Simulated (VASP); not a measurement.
# CaZn in VASP: notebook

The runs below take CaZn through single point, relaxation of cell and atoms, with PBEsol.

Everything below comes from runs of VASP 6.6.1. Logs are shortened: lines on timing, memory, paths and dates and some standing lists are left out, and cuts for length are marked.

## (1) The cell of the first run

It takes space group Pm-3m (No. 221, cubic). Conventional cell: a = 3.615 Å, b = 3.615 Å, c = 3.615 Å, α = 90.00°, β = 90.00°, γ = 90.00°. Within 4.1 Å of Ca (site symmetry m-3m) lie 8 Zn at 3.13 Å and 6 Ca at 3.62 Å. Zn (site symmetry m-3m) has 8 Ca at 3.13 Å and 6 Zn at 3.62 Å within 4.1 Å.

## (2) Single point, PBEsol

Input file INCAR:

```
SYSTEM = CaZn
PREC = Accurate ; ENCUT = 520
EDIFF = 1E-6 ; ISMEAR = -1
SIGMA = 0.15 ; LREAL = .False.
LASPH = .True. ; NELM = 100
ALGO = Normal ; ISIF = 2
LWAVE = .False. ; LCHARG = .True.
GGA = PS ; LELF = .True.
LVHAR = .True. ; NBANDS = 18
```

Input file KPOINTS:

```
Automatic mesh
0
Gamma
  12 12 12
  0 0 0
```

Input file POSCAR:

```
CaZn
1.0
    3.6153490507      0.0000000000      0.0000000000
    0.0000000000      3.6153490507      0.0000000000
    0.0000000000      0.0000000000      3.6153490507
Ca Zn
1 1
Direct
    0.0000000000      0.0000000000      0.0000000000
    0.5000000000      0.5000000000      0.5000000000
```

Potentials or basis: VASP PAW PBE potentials, release 64 (Ca_sv, Zn).

On the command line:

```console
$ cat potpaw_PBE.64/Ca_sv/POTCAR potpaw_PBE.64/Zn/POTCAR > POTCAR
$ mpirun -np 1 vasp_std > vasp.out
```

OUTCAR:

```text
SYSTEM = CaZn
   PREC = Accurate
   ENCUT = 520
   EDIFF = 1E-6
   ISMEAR = -1
   LREAL = .False.
   LASPH = .True.
   NELM = 100
   ISIF = 2
   GGA = PS

 ion  position               nearest neighbor table
   1  0.000  0.000  0.000-
   2  0.500  0.500  0.500-

  LATTYP: Found a simple cubic cell.
 ALAT       =     3.6153490507

  Lattice vectors:

 A1 = (   3.6153490507,   0.0000000000,   0.0000000000)
 A2 = (   0.0000000000,   3.6153490507,   0.0000000000)
 A3 = (   0.0000000000,   0.0000000000,   3.6153490507)

Analysis of symmetry for initial positions (statically):
=====================================================================
 Subroutine PRICEL returns:
 Original cell was already a primitive cell.

 Routine SETGRP: Setting up the symmetry group for a
 simple cubic supercell.

 Subroutine GETGRP returns: Found 48 space group operations
 (whereof 48 operations were pure point group operations)
 out of a pool of 48 trial point group operations.

The static configuration has the point symmetry O_h .

Analysis of symmetry for dynamics (positions and initial velocities):
=====================================================================
 Subroutine PRICEL returns:
 Original cell was already a primitive cell.

 Routine SETGRP: Setting up the symmetry group for a
 simple cubic supercell.

 Subroutine GETGRP returns: Found 48 space group operations
 (whereof 48 operations were pure point group operations)
 out of a pool of 48 trial point group operations.

The dynamic configuration has the point symmetry O_h .

 Subroutine INISYM returns: Found 48 space group operations
 (whereof 48 operations are pure point group operations),
 and found     1 'primitive' translations

----------------------------------------------------------------------------------------

                                     Primitive cell

  volume of cell :      47.2553

  direct lattice vectors                    reciprocal lattice vectors
     3.615349051  0.000000000  0.000000000     0.276598466  0.000000000  0.000000000
     0.000000000  3.615349051  0.000000000     0.000000000  0.276598466  0.000000000
     0.000000000  0.000000000  3.615349051     0.000000000  0.000000000  0.276598466

  length of vectors
     3.615349051  3.615349051  3.615349051     0.276598466  0.276598466  0.276598466

  position of ions in fractional coordinates (direct lattice)
     0.000000000  0.000000000  0.000000000
     0.500000000  0.500000000  0.500000000

  ion indices of the primitive-cell ions
   primitive index   ion index
                 1           1
                 2           2

----------------------------------------------------------------------------------------

 KPOINTS: Automatic mesh

Automatic generation of k-mesh.
 Grid dimensions read from file:
 generate k-points for:   12   12   12

 Generating k-lattice:

  Cartesian coordinates                     Fractional coordinates (reciprocal lattice)
     0.023049872  0.000000000  0.000000000     0.083333333  0.000000000  0.000000000
     0.000000000  0.023049872  0.000000000     0.000000000  0.083333333  0.000000000
     0.000000000  0.000000000  0.023049872     0.000000000  0.000000000  0.083333333

  Length of vectors
     0.023049872  0.023049872  0.023049872

  Shift w.r.t. Gamma in fractional coordinates (k-lattice)
     0.000000000  0.000000000  0.000000000

 Subroutine IBZKPT returns following result:
 ===========================================

 Found     84 irreducible k-points:

 Following reciprocal coordinates:
            Coordinates               Weight
  0.000000  0.000000  0.000000      1.000000
  0.083333  0.000000  0.000000      6.000000
  0.166667  0.000000  0.000000      6.000000
  0.250000  0.000000  0.000000      6.000000
  0.333333  0.000000  0.000000      6.000000
  0.416667  0.000000  0.000000      6.000000
[... 16 lines left out ...]
  0.333333  0.333333  0.000000     12.000000
  0.416667  0.333333  0.000000     24.000000
 [... further k-points ...]
   k-points           NKPTS =     84   k-points in BZ     NKDIM =     84   number of bands    NBANDS=     18
   number of dos      NEDOS =    301   number of ions     NIONS =      2
   total plane-waves  NPLWV =  21952
   dimension x,y,z NGX =    28 NGY =   28 NGZ =   28
   dimension x,y,z NGXF=    56 NGYF=   56 NGZF=   56
   ions per type =               1   1
   NGX,Y,Z   is equivalent  to a cutoff of  12.88, 12.88, 12.88 a.u.
   NGXF,Y,Z  is equivalent  to a cutoff of  25.75, 25.75, 25.75 a.u.
 SYSTEM =  CaZn
   PREC   = accura    normal or accurate (medium, high low for compatibility)
   ISTART =      0    job   : 0-new  1-cont  2-samecut
   ICHARG =      2    charge: 1-file 2-atom 10-const
   ISPIN  =      1    spin polarized calculation?
   LNONCOLLINEAR =      F non collinear calculations
   LSORBIT =      F    spin-orbit coupling
   LASPH  =      T    aspherical Exc in radial PAW
   ENCUT  =  520.0 eV  38.22 Ry    6.18 a.u.   6.72  6.72  6.72*2*pi/ulx,y,z
   NELM   =    100;   NELMIN=  2; NELMDL= -5     # of ELM steps
   EDIFF  = 0.1E-05   stopping-criterion for ELM
   LREAL  =      F    real-space projection
   EDIFFG = 0.1E-04   stopping-criterion for IOM
   NSW    =      0    number of steps for IOM
   IBRION =     -1    ionic relax: 0-MD 1-quasi-New 2-CG
   NFREE  =      0    steps in history (QN), initial steepest desc. (CG)
   ISIF   =      2    stress and relaxation
   ISYM   =      2    0-nonsym 1-usesym 2-fastsym
   POTIM  = 0.5000    time-step for ionic-motion
   TEBEG  =    0.0;   TEEND  =   0.0 temperature during run
   PSTRESS=    0.0 pullay stress
   NELECT =      22.0000    total number of electrons
   NUPDOWN=      -1.0000    fix difference up-down
   EMIN   =  10.00;   EMAX   =-10.00  energy-range for DOS
   EFERMI =   0.00;   METHOD = LEGACY
   ISMEAR =    -1;   SIGMA  =   0.15  broadening in eV -4-tet -1-fermi 0-gaus
   EFERMI_NEDOS =   21; number of points for ismear=-14 and -15
   IALGO  =     38    algorithm
   IMIX   =      4    mixing-type and parameters
     AMIX     =   0.40;   BMIX     =  1.00
     AMIX_MAG =   1.60;   BMIX_MAG =  1.00
  volume/ion in A,a.u.               =      23.63       159.45
  Fermi-wavevector in a.u.,A,eV,Ry     =   1.268817  2.397716 21.903956  1.609895
  Thomas-Fermi vector in A             =   2.401891
   LORBIT       =      0    0 simple, 1 ext, 2 COOP (PROOUT), +10 PAW based schemes
   GGA     = PS    functional components
   LHFCALC =     F    Hartree Fock is set to
   AEXX    =    0.0000 exact exchange contribution
   IVDW    =     0    specifies the selected vdW correction
   LEPSILON=     F    determine dielectric tensor
   LRPA    =     F    only Hartree local field effects (RPA)
 non-spin polarized calculation
  energy-cutoff  :      520.00
  volume of cell :       47.26
 maximum number of plane-waves:      1328
 NGX is ok and might be reduce to    28
   NGX = 13   NGY = 13   NGZ = 13

 number of electron      21.9999970 magnetization

 Free energy of the ion-electron system (eV)
  ---------------------------------------------------
  ext. energy  EPLUGINS =         0.00000000
  ---------------------------------------------------
  free energy    TOTEN  =        -4.18752245 eV

  energy without entropy =       -4.08894970  energy(sigma->0) =       -4.13823607

 E-fermi :   2.5848     XC(G=0):  -9.7387

 val. band max:        2.5431170788   @ k =   0.5000   0.4167   0.0000
 cond. band min:       2.5929129940   @ k =   0.2500   0.0833   0.0833
 fundamental gap:      0.0497959153
 Fermi energy:         2.5847954827

 k-point     1 :       0.0000    0.0000    0.0000
  band No.  band energies     occupation
      1     -38.1669      2.00000
      2     -19.2032      2.00000
      3     -19.2032      2.00000
      4     -19.2032      2.00000
      5      -4.4856      2.00000
      6      -4.4856      2.00000
[... 10 lines left out ...]
     17       7.4108      0.00000
     18       7.4108      0.00000

 k-point     2 :       0.0833    0.0000    0.0000
  band No.  band energies     occupation
      1     -38.1660      2.00000
      2     -19.2163      2.00000
      3     -19.2020      2.00000
      4     -19.2020      2.00000
      5      -4.4831      2.00000
      6      -4.4758      2.00000
[... 10 lines left out ...]
     17       8.0255      0.00000
     18       8.0255      0.00000

 k-point     3 :       0.1667    0.0000    0.0000
  band No.  band energies     occupation
      1     -38.1633      2.00000
      2     -19.2521      2.00000
      3     -19.1990      2.00000
      4     -19.1990      2.00000
      5      -4.4762      2.00000
      6      -4.4511      2.00000
[... 10 lines left out ...]
     17       8.7763      0.00000
     18       8.7763      0.00000

 k-point     4 :       0.2500    0.0000    0.0000
  band No.  band energies     occupation
      1     -38.1597      2.00000
      2     -19.3006      2.00000
      3     -19.1949      2.00000
      4     -19.1949      2.00000
      5      -4.4668      2.00000
      6      -4.4198      2.00000
[... 10 lines left out ...]
     17       9.5921      0.00000
     18       9.5921      0.00000

 k-point     5 :       0.3333    0.0000    0.0000
  band No.  band energies     occupation
      1     -38.1561      2.00000
      2     -19.3485      2.00000
      3     -19.1907      2.00000
      4     -19.1907      2.00000
      5      -4.4574      2.00000
      6      -4.3898      2.00000
[... 10 lines left out ...]
     17      10.4746      0.00000
     18      10.4746      0.00000

 k-point     6 :       0.4167    0.0000    0.0000
  band No.  band energies     occupation
      1     -38.1534      2.00000
      2     -19.3832      2.00000
      3     -19.1876      2.00000
      4     -19.1876      2.00000
      5      -4.4506      2.00000
      6      -4.3685      2.00000
[... 307 lines left out ...]
 k-point    21 :       0.4167    0.2500    0.0000
  band No.  band energies     occupation
      1     -38.1465      2.00000
      2     -19.3681      2.00000
      3     -19.2780      2.00000
      4     -19.1790      2.00000
      5      -4.4279      2.00000
      6      -4.4256      2.00000
[... 10 lines left out ...]
     17       9.0086      0.00000
     18      10.5315      0.00000

 k-point    22 :       0.5000    0.2500    0.0000
  band No.  band energies     occupation
      1     -38.1455      2.00000
      2     -19.3802      2.00000
      3     -19.2764      2.00000
      4     -19.1778      2.00000
      5      -4.4305      2.00000
      6      -4.4263      2.00000
[... 10 lines left out ...]
     17       9.3397      0.00000
     18      10.1042      0.00000

 k-point    23 :       0.3333    0.3333    0.0000
  band No.  band energies     occupation
      1     -38.1456      2.00000
      2     -19.3307      2.00000
      3     -19.3246      2.00000
      4     -19.1778      2.00000
      5      -4.4381      2.00000
      6      -4.4275      2.00000
[... 10 lines left out ...]
     17       8.5417      0.00000
     18      10.4968      0.00000

 k-point    24 :       0.4167    0.3333    0.0000
  band No.  band energies     occupation
      1     -38.1430      2.00000
      2     -19.3605      2.00000
      3     -19.3224      2.00000
      4     -19.1746      2.00000
      5      -4.4561      2.00000
      6      -4.4253      2.00000
[... 10 lines left out ...]
     17       8.7498      0.00000
     18       9.9103      0.00000

 [... further k-points ...]
[... 5 lines left out ...]
  --------------------------------------------------------------------------------------
  -------------------------------------------------------------------------------------
  Total        0.0344331      0.0344331      0.0344331      0.0000000     -0.0000000     -0.0000000
  in kB        1.1674444      1.1674444      1.1674444      0.0000000     -0.0000000     -0.0000000
  external PRESSURE =       1.1674444 kB  Pullay stress =       0.0000000 kB

 VOLUME and BASIS-vectors are now :
 -----------------------------------------------------------------------------
  energy-cutoff  :      520.00
  volume of cell :       47.26
      direct lattice vectors                 reciprocal lattice vectors
     3.615349051  0.000000000  0.000000000     0.276598466  0.000000000  0.000000000
     0.000000000  3.615349051  0.000000000     0.000000000  0.276598466  0.000000000
     0.000000000  0.000000000  3.615349051     0.000000000  0.000000000  0.276598466

 POSITION                                       TOTAL-FORCE (eV/Angst)
 -----------------------------------------------------------------------------------
      0.00000      0.00000      0.00000         0.000000      0.000000      0.000000
      1.80767      1.80767      1.80767         0.000000      0.000000      0.000000
 -----------------------------------------------------------------------------------
    total drift:                                0.000000      0.000000      0.000000

  FREE ENERGIE OF THE ION-ELECTRON SYSTEM (eV)
  ---------------------------------------------------
  free  energy   TOTEN  =        -4.1875224494 eV

  energy  without entropy=       -4.0889496968  energy(sigma->0) =       -4.13823607
```

It took 21 s on 1 thread of Intel Xeon 6975P-C (Granite Rapids), shared host; peak memory 0.21 GiB.

What came out:

```
Free energy            : -4.1875 eV
Pressure               : 0.1 GPa
Band gap on the k mesh : zero (bands 11 and 12 overlap by 2.21 eV)
```

Levels at points of the mesh, in eV from the Fermi level:
```csv
k point,band 9,band 10,band 11,band 12,band 13,band 14
"(0.00, 0.00, 0.00)",-6.91,-6.58,1.49,1.49,4.66,4.66
"(0.50, 0.00, 0.00)",-6.89,-4.13,-2.69,2.01,2.52,2.52
"(0.50, 0.50, 0.00)",-6.80,-3.25,-0.24,-0.24,1.29,3.77
"(0.50, 0.50, 0.50)",-6.80,-0.73,-0.73,-0.73,-0.41,4.80
```

Caveat: the PAW data sets were made with another functional, which shifts forces and pressure a little.

## (3) Relaxation of cell and atoms, PBEsol

This run uses another cell than the first one, of 23.56 Å³/atom.

Input file INCAR:

```
SYSTEM = CaZn
ALGO     = Normal         ! electronic algorithm
EDIFF    = 1E-6           ! SCF threshold, eV
EDIFFG   = -0.001         ! ionic threshold
ENCUT    = 600            ! plane-wave cutoff, eV
GGA      = PS             ! functional
IBRION   = 2              ! ionic algorithm
ISIF     = 3              ! what is computed and relaxed
ISMEAR   = -1             ! smearing method
LASPH    = .TRUE.         ! aspherical terms in the spheres
LCHARG   = .FALSE.        ! write CHGCAR
LREAL    = .FALSE.        ! projectors in reciprocal space
LWAVE    = .FALSE.        ! write WAVECAR
NELM     = 100            ! most SCF steps
NSW      = 80             ! ionic steps
PREC     = Accurate       ! precision mode
SIGMA    = 0.15           ! smearing width, eV
```

Input file KPOINTS:

```
k-points
0
G
  12 12 12
  0 0 0
```

Input file POSCAR:

```
CaZn
1.0
    3.6119430763      0.0000000000      0.0000000000
    0.0000000000      3.6119430763      0.0000000000
    0.0000000000      0.0000000000      3.6119430763
Ca Zn
1 1
Direct
    0.0000000000      0.0000000000      0.0000000000
    0.5000000000      0.5000000000      0.5000000000
```

Potentials or basis: VASP PAW PBE potentials, release 64 (Ca_sv, Zn).

On the command line:

```console
$ cat potpaw_PBE.64/Ca_sv/POTCAR potpaw_PBE.64/Zn/POTCAR > POTCAR
$ mpirun -np 1 vasp_std > vasp.out
```

Wall time 85 s (1 thread of Intel Xeon 6975P-C (Granite Rapids), shared host); peak memory 0.23 GiB.

It converged, with:

```yaml
Free_energy: -4.1877 eV
Relaxed_volume: 23.70 Å³/atom
Relaxed_cell: a = 3.619 Å, b = 3.619 Å, c = 3.619 Å, α = 90.00°, β = 90.00°, γ = 90.00°
Space_group_after_relaxing_to_0.1_Å: Pm-3m (No. 221)
Energy_gained_by_relaxing: 0.1 meV/atom
Ionic_steps: 7
Pressure_after_relaxing: 0.0 GPa
Band_gap_on_the_k_mesh: zero (bands 11 and 12 overlap by 2.21 eV)
```

Step by step:
```tsv
step	energy change (eV)	largest force (eV/Å)	pressure (GPa)	volume (Å³)
1	0.0000	0.0000	0.21	47.12
2	-0.0002	0.0000	0.05	47.34
3	-0.0002	0.0000	-0.05	47.42
4	-0.0002	0.0000	0.03	47.38
5	-0.0002	0.0000	-0.01	47.40
6	-0.0002	0.0000	0.01	47.39
7	-0.0002	0.0000	0.00	47.39
```

Final structure:
```yaml
crystal:
  lattice:
    - [3.61886, 0.00000, 0.00000]
    - [0.00000, 3.61886, 0.00000]
    - [0.00000, 0.00000, 3.61886]
  atoms:
    - { symbol: Ca, position: [0.00000, 0.00000, 0.00000] }
    - { symbol: Zn, position: [0.50000, 0.50000, 0.50000] }
```

Levels at points of the mesh, in eV from the Fermi level:
| k point | band 9 | band 10 | band 11 | band 12 | band 13 | band 14 |
| --- | --- | --- | --- | --- | --- | --- |
| (0.00, 0.00, 0.00) | -6.90 | -6.57 | 1.49 | 1.49 | 4.65 | 4.65 |
| (0.50, 0.00, 0.00) | -6.89 | -4.13 | -2.69 | 2.01 | 2.52 | 2.52 |
| (0.50, 0.50, 0.00) | -6.80 | -3.25 | -0.24 | -0.24 | 1.29 | 3.76 |
| (0.50, 0.50, 0.50) | -6.80 | -0.72 | -0.72 | -0.72 | -0.42 | 4.78 |

Caveat: the PAW data sets were made with another functional, which shifts forces and pressure a little.

(Continued in part 2 of 2.)

The gap in the log of VASP goes by the Fermi energy; the results here count the filled bands.